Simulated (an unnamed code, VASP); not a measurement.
## LuZn in two plane-wave programs

Wanted: the spread between two codes on one cell, functional and k mesh. The cell is taken from a series of runs on this material, whose earlier steps may have relaxed, scaled, displaced or heated it; both programs get it as it stands.

Method: plane waves, with VASP 6.6.1 beside it; PBEsol, in the unnamed code.

### 1. The structure

It takes space group Pm-3m (No. 221, cubic). Conventional cell: a = 3.396 Å, b = 3.396 Å, c = 3.396 Å, α = 90.00°, β = 90.00°, γ = 90.00°. Nearest to Lu lie 8 Zn at 2.94 Å. Nearest to Zn lie 8 Lu at 2.94 Å. Farther neighbours are not listed.

### 2. The unnamed code: zone-centre phonons, PBEsol

The unnamed code runs on its PAW soft_1 files.

Second derivatives magnify differences that forces hide, and they need a tight electronic threshold.

input.yaml reads:

```yaml
crystal:
  lattice:
    - [3.3959627378, 0.0, 0.0]
    - [0.0, 3.3959627378, 0.0]
    - [0.0, 0.0, 3.3959627378]
  atoms:
    - { symbol: Lu, position: [0.0, 0.0, 0.0] }
    - { symbol: Zn, position: [0.5, 0.5, 0.5] }
kpoints:
  mp_grid: { grid: [12, 12, 12] }
hamiltonian:
  xc: pbesol
  pseudopotentials: { kind: paw, paw: { folder: soft_1 }, xc_functional: pbe }
scf:
  occupations: { method: methfessel_paxton, width: 0.2 }
output:
  eigenvalues: true
phonons:
  method: dfpt
  qmesh: [4, 4, 4]
  temperatures: { t_max: 1000, t_step: 50 }
  qpath:
    path:
      - [[0.0, 0.0, 0.0], [0.0, 0.5, 0.0], [0.5, 0.5, 0.0], [0.0, 0.0, 0.0], [0.5, 0.5, 0.5], [0.0, 0.5, 0.0]]
      - [[0.5, 0.5, 0.5], [0.5, 0.5, 0.0]]
    npoints: 10
```

Command:

```sh
$ dft run input.yaml --threads 4 --pin off --max-ram 10240MiB --backend cpu --events-out ev --progress --plain --runs-dir out
```

Numbers of over 12 decimals in the logs are rounded to 6 here.

What it wrote:

```text
Engine: dft, aarch64-unknown-linux-gnu
Pseudopotentials: kind: paw
Pseudopotential: Lu, paw, valence charge 25, recommended cutoff 420 eV (normal), soft_1/Lu.paw
Pseudopotential: Zn, paw, valence charge 12, recommended cutoff 420 eV (normal), soft_1/Zn.paw
Functional definition: PBEsol
  exchange = pbesol_x
  correlation = pbesol_c
Crystal: 2 atoms, lattice volume = 39.164 Å³
Basis set: ecut = 420 eV, 751 PW (Γ), exchange–correlation on 48×48×48 points (8 copies of the dense FFT grid, shifted against one another)
Bands: 23, of which v1, the nominal top of the filled ones, is band 19 counted from 1 (18 counted from 0)
Symmetry: 48 space group operations
k-points: 84 of 1728
Non-local potential: Lu, projectors of the file, l = 0: 3, l = 1: 2, l = 2: 2, l = 3: 3
Non-local potential: Zn, projectors of the file, l = 0: 2, l = 1: 2, l = 2: 3, l = 3: 1
PAW form: soft (Blöchl's): semilocal exchange-correlation on the pseudo side does not see the compensation charge
PAW frozen core: Lu, regenerated for the run's functional, and the local potential with it (the file was generated under x = pbe(κ = 0.804, μ = 0.219515), c = pbe(β = 0.066725))
PAW frozen core: Zn, regenerated for the run's functional, and the local potential with it (the file was generated under x = pbe(κ = 0.804, μ = 0.219515), c = pbe(β = 0.066725))
PAW one-centre angular grid: Lu, 590 points (default); XC on 64 Gauss nodes
PAW one-centre angular grid: Zn, 590 points (default); XC on 64 Gauss nodes
Initial density: superposition of atomic densities (chi_scale 0.1, normalization cell, long waves kept (reshape's long-wave potential 0.00 eV rms))
Initial wavefunctions: pseudopotential atomic-orbital guess
Functional: x = pbesol(κ = 0.804, μ = 0.123457), c = pbesol(β = 0.046)
SCF iter   1: F=—  HF=-17894.659663 eV  |F-HF|=—  |Δ(HF+E_count)|=         —  Δρ=1.25e-1  dr2=4.52e0  ethr=3.10e-3  ⟨swp⟩=6.7  Hψ=10074  notcnv=0
preconditioner: auto → Kerker (q_TF=auto, 2.703 Å⁻¹)  [metal: Δε(μ)=0.020 eV  Ē_g=11.623 eV  σ=0.200 eV  W_gap=0.08  n_scr=18 (ndim 8)  ℏωp=35.1 eV  f_vac=0.000  D(μ)=2.49/eV (n_scr^D=26)]
SCF iter   2: F=—  HF=-17893.942928 eV  |F-HF|=—  |Δ(HF+E_count)|=   7.17e-1  S|Δr|=    0.00e0  Δρ=4.66e-2  dr2=2.51e-1  ethr=3.10e-3  ⟨swp⟩=3.9  Hψ=5498  notcnv=0
SCF iter   3: F=—  HF=-17893.695391 eV  |F-HF|=—  |Δ(HF+E_count)|=   2.48e-1  S|Δr|=    0.00e0  Δρ=1.79e-2  dr2=1.55e-1  ethr=6.78e-4  ⟨swp⟩=2.7  Hψ=4819  notcnv=0
SCF iter   4: F=—  HF=-17893.667178 eV  |F-HF|=—  |Δ(HF+E_count)|=   2.82e-2  S|Δr|=    0.00e0  Δρ=8.75e-3  dr2=1.58e-2  ethr=4.18e-4  ⟨swp⟩=2.1  Hψ=4068  notcnv=0
SCF iter   5: F=—  HF=-17893.683317 eV  |F-HF|=—  |Δ(HF+E_count)|=   1.61e-2  S|Δr|=    0.00e0  Δρ=8.43e-3  dr2=1.10e-2  ethr=4.26e-5  ⟨swp⟩=3.0  Hψ=4310  notcnv=0
SCF iter   6: F=—  HF=-17893.675747 eV  |F-HF|=—  |Δ(HF+E_count)|=   7.57e-3  S|Δr|=    0.00e0  Δρ=3.48e-3  dr2=3.03e-3  ethr=2.97e-5  ⟨swp⟩=3.3  Hψ=5190  notcnv=0
SCF iter   7: F=—  HF=-17893.675043 eV  |F-HF|=—  |Δ(HF+E_count)|=   7.04e-4  S|Δr|=    0.00e0  Δρ=1.33e-3  dr2=4.80e-4  ethr=8.19e-6  ⟨swp⟩=2.1  Hψ=3344  notcnv=0
SCF iter   8: F=—  HF=-17893.674955 eV  |F-HF|=—  |Δ(HF+E_count)|=   8.81e-5  S|Δr|=    0.00e0  Δρ=5.34e-4  dr2=7.59e-5  ethr=1.30e-6  ⟨swp⟩=2.0  Hψ=3141  notcnv=0
SCF iter   9: F=—  HF=-17893.674940 eV  |F-HF|=—  |Δ(HF+E_count)|=   1.48e-5  S|Δr|=    0.00e0  Δρ=8.60e-5  dr2=1.64e-6  ethr=2.05e-7  ⟨swp⟩=2.0  Hψ=3123  notcnv=0
SCF iter  10: F=—  HF=-17893.674940 eV  |F-HF|=—  |Δ(HF+E_count)|=   3.03e-8  S|Δr|=    0.00e0  Δρ=1.60e-5  dr2=4.91e-8  ethr=4.44e-9  ⟨swp⟩=2.2  Hψ=3534  notcnv=0
SCF iter  11: F=—  HF=-17893.674940 eV  |F-HF|=—  |Δ(HF+E_count)|=   9.99e-9  S|Δr|=    0.00e0  Δρ=5.06e-6  dr2=7.69e-9  ethr=1.33e-10  ⟨swp⟩=3.1  Hψ=4398  notcnv=0
SCF iter  12: F=—  HF=-17893.674940 eV  |F-HF|=—  |Δ(HF+E_count)|=   2.72e-9  S|Δr|=    0.00e0  Δρ=1.39e-6  dr2=7.15e-10  ethr=2.08e-11  ⟨swp⟩=2.5  Hψ=3480  notcnv=0
SCF iter  13: F=—  HF=-17893.674940 eV  |F-HF|=—  |Δ(HF+E_count)|=  2.00e-10  S|Δr|=    0.00e0  Δρ=1.97e-7  dr2=1.09e-11  ethr=1.93e-12  ⟨swp⟩=2.4  Hψ=3912  notcnv=0
SCF iter  14: F=-17893.674940 eV  HF=-17893.674940 eV  |F-HF|=7.28e-12  |Δ(HF+E_count)|=    0.00e0  S|Δr|=    0.00e0  Δρ=1.08e-7  dr2=4.14e-12  ethr=1.00e-12  ⟨swp⟩=8.5  Hψ=13383  notcnv=0
SCF 1 converged in 14 iterations: F = -17893.674940 eV  dr2 = 4.14e-12
  greatest PAW one-centre occupation: 0.998 electrons in one spin orbital (limit 2), on the Lu atom at site 0 (counted from 0), in its partial waves of l = 0
phonons: the bands overlap, so this run is a metal and interpolates without the dipole-dipole term. If the crystal is really an insulator or semiconductor, its LO-TO splitting is missing
NSCF: frozen V_eff on 84 k-points
NSCF: frozen V_eff on 196 k-points
DFPT response loops at q = (0, 0, 0) (fractional): preconditioner auto → Kerker (q_TF=auto, 2.703 Å⁻¹) (partly filled bands, converged f_vac=0.000); β = 1.00, the filter's whole step (`scf.mixing.beta` (0.50) is not read by the response loops under this deck's `scf.mixing.preconditioner`; to damp them name `kerker` or `kerker_dos`, under which they read `scf.mixing.beta`, and type it under 1.00, their step now; both keys bind the ground state too); Broyden in place of MSR1
NSCF: frozen V_eff on 1176 k-points
DFPT response loops at q = (0, 0, 0.25) (fractional): mixed as the last ones told, above
NSCF: frozen V_eff on 686 k-points
DFPT response loops at q = (0, 0, -0.5) (fractional): mixed as the last ones told, above
NSCF: frozen V_eff on 2016 k-points
DFPT response loops at q = (0, 0.25, 0.25) (fractional): mixed as the last ones told, above
NSCF: frozen V_eff on 1176 k-points
DFPT response loops at q = (0, 0.25, -0.5) (fractional): mixed as the last ones told, above
NSCF: frozen V_eff on 686 k-points
DFPT response loops at q = (0, -0.5, -0.5) (fractional): mixed as the last ones told, above
NSCF: frozen V_eff on 1872 k-points
DFPT response loops at q = (0.25, 0.25, 0.25) (fractional): mixed as the last ones told, above
NSCF: frozen V_eff on 2016 k-points
DFPT response loops at q = (0.25, 0.25, -0.5) (fractional): mixed as the last ones told, above
NSCF: frozen V_eff on 1176 k-points
DFPT response loops at q = (0.25, -0.5, -0.5) (fractional): mixed as the last ones told, above
NSCF: frozen V_eff on 392 k-points
DFPT response loops at q = (-0.5, -0.5, -0.5) (fractional): mixed as the last ones told, above
SCF converged after 14 iterations
Stability not checked: this state was not tested for a lower state beside it, because cold or Methfessel-Paxton smearing, or corrected tetrahedra, fill the levels in a way that the test cannot read (fill_not_monotonic; see scf.lower_state_search)
Free energy (F): -17893.674940 eV
Harris-Foulkes:  -17893.674940 eV  (|F-HF|=7.28e-12)
Internal energy: -17893.671605 eV  (E = F + TS)
E sigma→0 (E₀):  -17893.674106 eV
Entropy (-TS):   -0.003335 eV (-1.668 meV/atom)
Fermi energy:    14.435346 eV
--- Per-component energies (eV) ---
  E_band       = 107.511916
  E_kinetic    = 569.502365
  E_local      = -8235.319056  (includes V_loc(G=0)·N_el)
  E_nonlocal   = 1500.008272
  E_hartree    = 3358.746656
  E_xc         = -285.951371
  E_vxc        = -305.906292  (∫ρ·V_xc dr)
  E_paw        = -9156.696177  (= ΣΔE_a)
  E_vpaw       = -138.266505  (= ΣTr[D̂ρ^β])
  E_aug_tail   = -0.000295  (compensation charges beyond the density's cutoff)
  E_ewald      = -5645.951237
  E_core_change = 1.989240  (= ΣΔE_core)
  E_smearing   = -0.003335  (= −TS)
  E_closure    = -0.000000  (closes the sum)
  Σ components = -17893.674940   (vs F -17893.674940, Δ=0.00e0)
--- Band table (eV; the first three rows and the last of 84) ---
  k-point 0: bands = [... 15 lower, 9.5465, 9.5736, 14.5145, 14.5145, 19.6950, 19.6950, 19.6950, 19.7838]
  k-point 1: bands = [... 15 lower, 9.5492, 9.5745, 14.4727, 14.5412, 18.7650, 18.7650, 19.3005, 19.7926]
  k-point 2: bands = [... 15 lower, 9.5572, 9.5771, 14.2050, 14.6170, 17.8962, 17.8962, 18.7761, 19.8166]
  k-point 83: bands = [... 15 lower, 9.5806, 12.2905, 12.2905, 12.2905, 14.6403, 19.9800, 19.9800, 19.9800]
--- Phonons (Γ-DFPT): 2 representative perturbations + reference (Σ response iterations 7) ---
  ASR residual: 1.629e-4 → 0.000e0 eV/Å²; symmetrization residual: 1.072e-5 eV/Å²
  ASR residual per site (eV/Å²): 1.63e-4 3.29e-5
  Γ frequencies (cm⁻¹): 0.00 0.00 0.00 151.99 151.99 151.99
--- Phonons (arbitrary-q DFPT): 10 irreducible q on the 4×4×4 mesh ---
  q = [0.0000, 0.0000, 0.0000] (star 1, of the zone-centre solve; hermiticity 5.30e-6, symmetrization 2.36e-12): -0.00 0.00 0.00 151.99 151.99 151.99
  q = [0.0000, 0.0000, 0.2500] (star 6, 4 solved perturbations in 1848 linear systems a pass and spin channel, the states on 588 of 1728 k-point pairs; hermiticity 2.67e-6, symmetrization 6.52e-13): 54.92 54.92 74.87 145.31 146.09 146.09
  q = [0.0000, 0.0000, -0.5000] (star 3, 4 solved perturbations in 1078 linear systems a pass and spin channel, the states on 343 of 1728 k-point pairs; hermiticity 1.29e-6, symmetrization 6.50e-7): 85.33 85.33 118.48 119.84 137.88 137.88
  q = [0.0000, 0.2500, 0.2500] (star 12, 4 solved perturbations in 3108 linear systems a pass and spin channel, the states on 1008 of 1728 k-point pairs; hermiticity 3.40e-6, symmetrization 7.29e-13): 45.17 64.53 100.96 130.01 142.07 152.86
  q = [0.0000, 0.2500, -0.5000] (star 12, 6 solved perturbations on 588 of 1728 k-point pairs; hermiticity 3.51e-6, symmetrization 1.08e-9): 64.46 72.80 82.93 135.84 138.98 148.96
  q = [0.0000, -0.5000, -0.5000] (star 3, 4 solved perturbations in 1078 linear systems a pass and spin channel, the states on 343 of 1728 k-point pairs; hermiticity 6.04e-6, symmetrization 1.30e-10): 43.04 43.04 55.70 139.46 158.44 158.44
  q = [0.2500, 0.2500, 0.2500] (star 8, 2 solved perturbations on 936 of 1728 k-point pairs; hermiticity 1.84e-6, symmetrization 2.29e-13): 75.90 75.90 82.01 136.13 146.61 146.61
  q = [0.2500, 0.2500, -0.5000] (star 12, 4 solved perturbations in 3108 linear systems a pass and spin channel, the states on 1008 of 1728 k-point pairs; hermiticity 2.78e-6, symmetrization 3.51e-8): 49.50 86.42 103.81 133.82 134.42 149.68
  q = [0.2500, -0.5000, -0.5000] (star 6, 4 solved perturbations in 1848 linear systems a pass and spin channel, the states on 588 of 1728 k-point pairs; hermiticity 4.08e-6, symmetrization 2.52e-9): 75.23 75.23 98.25 136.95 142.93 142.93
  q = [-0.5000, -0.5000, -0.5000] (star 1, 2 solved perturbations on 196 of 1728 k-point pairs; hermiticity 5.72e-9, symmetrization 2.86e-9): 114.34 114.34 114.34 117.22 117.22 117.22
  sum rule: each row above includes the acoustic sum rule's correction from the zone centre's row sums; it moved no ω² by more than (0.50 cm⁻¹)²
  mesh force constants: q→R imaginary residual 2.84e-18; ASR residual 1.629e-4 → 0.000e0 eV/Å²; symmetrization residual 2.665e-15 eV/Å²
  interpolated dispersion: 62 rows × 6 modes
  density of states and harmonic sums: on the 20×20×20 q-mesh, interpolated from the force constants of a 4×4×4 supercell (no non-analytic term)
  largest difference from the sums on the solved wave vectors: F 1.38e-2 eV, S 1.78e-5 and C_V 4.01e-6 eV/K
  zero-point energy: 0.040081 eV/cell   skipped modes (ω ≤ 0): 3   left out of the sums: 6.25e-5 of the cell's modes: C_V's classical limit lies that fraction below 3 k_B per atom; for a crystal, a wire or a layer, F and S can be off by more, and a phonons.interpolated_qmesh denser along its periods is the remedy for the sampling
```

It took 6.2 min on 4 threads of Arm Neoverse V2, shared host; peak memory 2.5 GiB.

(Continued in part 2 of 2.)

[Lines on the potential files, build, host, timing and source positions are cut from VASP's logs without a mark.]

[Logs are printed without paths, hosts, clocks, repeated set-up lines and the standing remarks that a program may print on its own settings, such as how far it seeks lower states.]

[Hosts, paths, dates, database ids (printed as entryN), source tags and the programs' standing remarks are cut or masked in the printed files.]

[VASP runs that did not converge can be left out without a line of their own.]
